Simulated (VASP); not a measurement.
# ErAs (Fm-3m) in VASP: a series of runs, part 2 of 2

VASP 6.6.1. Earlier steps stand in the parts before.

## 4. Single point, TB-mBJ, collinear spin, ferromagnetic start

Input file ErAs.cif:

```cif
data_ErAs
_cell_length_a 5.73200000
_cell_length_b 5.73200000
_cell_length_c 5.73200000
_cell_angle_alpha 90.00000000
_cell_angle_beta 90.00000000
_cell_angle_gamma 90.00000000
_space_group_name_H-M_alt 'Fm-3m'
_space_group_name_Hall '-F 4 2 3'
_space_group_IT_number 225
loop_
_space_group_symop_operation_xyz
'x,y,z'
'-x,-y,-z'
'-y,x,z'
'y,-x,-z'
'-x,-y,z'
'x,y,-z'
'y,-x,z'
'-y,x,-z'
'x,-y,-z'
'-x,y,z'
'-y,-x,-z'
'y,x,z'
'-x,y,-z'
'x,-y,z'
'y,x,-z'
'-y,-x,z'
'z,x,y'
'-z,-x,-y'
'z,-y,x'
'-z,y,-x'
'z,-x,-y'
'-z,x,y'
'z,y,-x'
'-z,-y,x'
'-z,x,-y'
'z,-x,y'
'-z,-y,-x'
'z,y,x'
'-z,-x,y'
'z,x,-y'
'-z,y,x'
'z,-y,-x'
'y,z,x'
'-y,-z,-x'
'x,z,-y'
'-x,-z,y'
'-y,z,-x'
'y,-z,x'
'-x,z,y'
'x,-z,-y'
'-y,-z,x'
'y,z,-x'
'-x,-z,-y'
'x,z,y'
'y,-z,-x'
'-y,z,x'
'x,-z,y'
'-x,z,-y'
'x,y+1/2,z+1/2'
'-x,-y+1/2,-z+1/2'
'-y,x+1/2,z+1/2'
[... 62 lines left out ...]
'-z+1/2,-x,-y+1/2'
'z+1/2,-y,x+1/2'
'-z+1/2,y,-x+1/2'
'z+1/2,-x,-y+1/2'
'-z+1/2,x,y+1/2'
'z+1/2,y,-x+1/2'
'-z+1/2,-y,x+1/2'
'-z+1/2,x,-y+1/2'
'z+1/2,-x,y+1/2'
'-z+1/2,-y,-x+1/2'
'z+1/2,y,x+1/2'
'-z+1/2,-x,y+1/2'
'z+1/2,x,-y+1/2'
'-z+1/2,y,x+1/2'
'z+1/2,-y,-x+1/2'
'y+1/2,z,x+1/2'
'-y+1/2,-z,-x+1/2'
'x+1/2,z,-y+1/2'
'-x+1/2,-z,y+1/2'
'-y+1/2,z,-x+1/2'
'y+1/2,-z,x+1/2'
'-x+1/2,z,y+1/2'
'x+1/2,-z,-y+1/2'
'-y+1/2,-z,x+1/2'
'y+1/2,z,-x+1/2'
'-x+1/2,-z,-y+1/2'
'x+1/2,z,y+1/2'
'y+1/2,-z,-x+1/2'
'-y+1/2,z,x+1/2'
'x+1/2,-z,y+1/2'
'-x+1/2,z,-y+1/2'
'x+1/2,y+1/2,z'
'-x+1/2,-y+1/2,-z'
'-y+1/2,x+1/2,z'
'y+1/2,-x+1/2,-z'
'-x+1/2,-y+1/2,z'
'x+1/2,y+1/2,-z'
'y+1/2,-x+1/2,z'
'-y+1/2,x+1/2,-z'
'x+1/2,-y+1/2,-z'
'-x+1/2,y+1/2,z'
'-y+1/2,-x+1/2,-z'
'y+1/2,x+1/2,z'
'-x+1/2,y+1/2,-z'
'x+1/2,-y+1/2,z'
'y+1/2,x+1/2,-z'
'-y+1/2,-x+1/2,z'
'z+1/2,x+1/2,y'
'-z+1/2,-x+1/2,-y'
'z+1/2,-y+1/2,x'
'-z+1/2,y+1/2,-x'
'z+1/2,-x+1/2,-y'
'-z+1/2,x+1/2,y'
'z+1/2,y+1/2,-x'
'-z+1/2,-y+1/2,x'
'-z+1/2,x+1/2,-y'
'z+1/2,-x+1/2,y'
'-z+1/2,-y+1/2,-x'
'z+1/2,y+1/2,x'
'-z+1/2,-x+1/2,y'
'z+1/2,x+1/2,-y'
'-z+1/2,y+1/2,x'
'z+1/2,-y+1/2,-x'
'y+1/2,z+1/2,x'
'-y+1/2,-z+1/2,-x'
'x+1/2,z+1/2,-y'
'-x+1/2,-z+1/2,y'
'-y+1/2,z+1/2,-x'
'y+1/2,-z+1/2,x'
'-x+1/2,z+1/2,y'
'x+1/2,-z+1/2,-y'
'-y+1/2,-z+1/2,x'
'y+1/2,z+1/2,-x'
'-x+1/2,-z+1/2,-y'
'x+1/2,z+1/2,y'
'y+1/2,-z+1/2,-x'
'-y+1/2,z+1/2,x'
'x+1/2,-z+1/2,y'
'-x+1/2,z+1/2,-y'
loop_
_atom_site_label
_atom_site_type_symbol
_atom_site_symmetry_multiplicity
_atom_site_Wyckoff_symbol
_atom_site_fract_x
_atom_site_fract_y
_atom_site_fract_z
_atom_site_occupancy
Er1 Er 4 a 0.0000000000 0.0000000000 0.0000000000 1
As1 As 4 b 0.5000000000 0.0000000000 0.0000000000 1
```

Input file POSCAR:

```
Er As
 1.0000000000000000
     5.7320000000000002    0.0000000000000000    0.0000000000000000
     0.0000000000000000    5.7320000000000002    0.0000000000000000
     0.0000000000000000    0.0000000000000000    5.7320000000000002
 Er  As 
   4   4
Cartesian
  0.0000000000000000  0.0000000000000000  0.0000000000000000
  0.0000000000000000  2.8660000000000001  2.8660000000000001
  2.8660000000000001  0.0000000000000000  2.8660000000000001
  2.8660000000000001  2.8660000000000001  0.0000000000000000
  2.8660000000000001  0.0000000000000000  0.0000000000000000
  0.0000000000000000  2.8660000000000001  0.0000000000000000
  0.0000000000000000  0.0000000000000000  2.8660000000000001
  2.8660000000000001  2.8660000000000001  2.8660000000000001
```

Input file INCAR.step1:

```
  PREC = Accurate
  ENCUT = 520
  EDIFF = 1E-5
  ISMEAR = 0
  SIGMA = 0.1
  LREAL = False
  LASPH = True
  NELM = 150
  ALGO = Normal
  ISIF = 2
  LWAVE = True
  LCHARG = False
  ISPIN = 2
  MAGMOM = 3 3 3 3 0 0 0 0
  LORBIT = 11
  LMAXMIX = 6
  NBANDS = 68
  GGA = PE
```

Input file INCAR.step2:

```
  PREC = Accurate
  ENCUT = 520
  EDIFF = 1E-6
  ISMEAR = 0
  SIGMA = 0.1
  LREAL = False
  LASPH = True
  NELM = 150
  ALGO = Normal
  ISIF = 2
  LWAVE = False
  LCHARG = False
  ISPIN = 2
  MAGMOM = 3 3 3 3 0 0 0 0
  LORBIT = 11
  LMAXMIX = 6
  METAGGA = MBJ
  NBANDS = 68
  ISTART = 1
```

Input file KPOINTS:

```
regular mesh
0
Gamma
  5 5 5
```

Potentials or basis: VASP PAW PBE potentials, release 64 (Er, As).

On the command line:

```sh
> ase convert -i cif -o vasp ErAs.cif POSCAR
> cat potpaw_PBE.64/Er/POTCAR potpaw_PBE.64/As/POTCAR > POTCAR
> cp INCAR.step1 INCAR
> mpirun -np 1 vasp_std > vasp.out
> cp INCAR.step2 INCAR
> mpirun -np 1 vasp_std > vasp.out
```

Run time: 32 min. Hardware: 1 thread of Intel Xeon 6975P-C (Granite Rapids), shared host; peak memory 0.56 GiB.

The run converged. Its results:

| Item | Value |
| --- | --- |
| Band gap on the k mesh | none (metal or under the smearing width) |
| Net moment | 11.76 μB per cell |
| Site moments | Er +2.82; As +0.02 μB |
| Valence electrons inside the program's atomic spheres | Er 19.54; As 3.02 |

Levels at points of the mesh, in eV from the Fermi level:
Spin up:
```tsv
k point	band 58	band 59	band 60	band 61	band 62	band 63
(0.00, 0.00, 0.00)	0.18	0.18	0.18	0.72	0.72	0.72
```
Spin down:
| k point | band 46 | band 47 | band 48 | band 49 | band 50 | band 51 |
| --- | --- | --- | --- | --- | --- | --- |
| (0.00, 0.00, 0.00) | 0.12 | 0.12 | 0.12 | 0.19 | 0.19 | 0.20 |

Caveat: the magnetic or orbital state may not be the lowest; the PAW data sets were made with another functional, which shifts forces and pressure a little; spin-orbit coupling is left out, which moves the levels of the heavy elements; without U or exact exchange the f levels are misplaced, which can shift volumes. The state reached can hang on the start; a lower one may exist.

## 5. The runs side by side

| task | level | potentials or basis | spin | U | cell | k mesh | cutoff (eV) | smearing | LDAUTYPE | hund's J | gap on the mesh (eV) | pressure (GPa) | moment (μB) |
| --- | --- | --- | --- | --- | --- | --- | --- | --- | --- | --- | --- | --- | --- |
| electric field gradients | PBEsol | VASP PAW PBE potentials, release 64 (Er_3, As), 4f in core | non-collinear, ferromagnetic start, SOC | - | cell strained at random at fixed volume | 6 × 6 × 6 | 520 | tetrahedron | - | - | - | -1.5 | 0.00 |
| density of states | PBE+D3+U | VASP PAW PBE potentials, release 64 (Er_3, As_d), 4f in core | collinear, ferromagnetic start | Er f U = 4 eV, J = 1.0 eV | as given | 8 × 8 × 8 | 600 | fermi-dirac 0.1 eV | 1 | 1 | none | -0.7 | 0.00 |
| single point | TB-mBJ | VASP PAW PBE potentials, release 64 (Er, As) | collinear, ferromagnetic start | - | as given | 5 × 5 × 5 | 520 | gaussian 0.1 eV | - | - | none | - | 11.76 |

Caveats: the magnetic or orbital state may not be the lowest; the PAW data sets were made with another functional, which shifts forces and pressure a little (some runs); the 4f electrons are frozen in the core as for a trivalent ion, so they carry no moment and show no levels (some runs); spin-orbit coupling is left out, which moves the levels of the heavy elements (some runs); U is put on an f shell that these potentials keep in the core, so it has next to no effect (some runs); pairwise dispersion overbinds metals, which lowers pressure and volume (some runs); without U or exact exchange the f levels are misplaced, which can shift volumes (some runs).

Absolute energies hang on the potentials; compare differences alone.
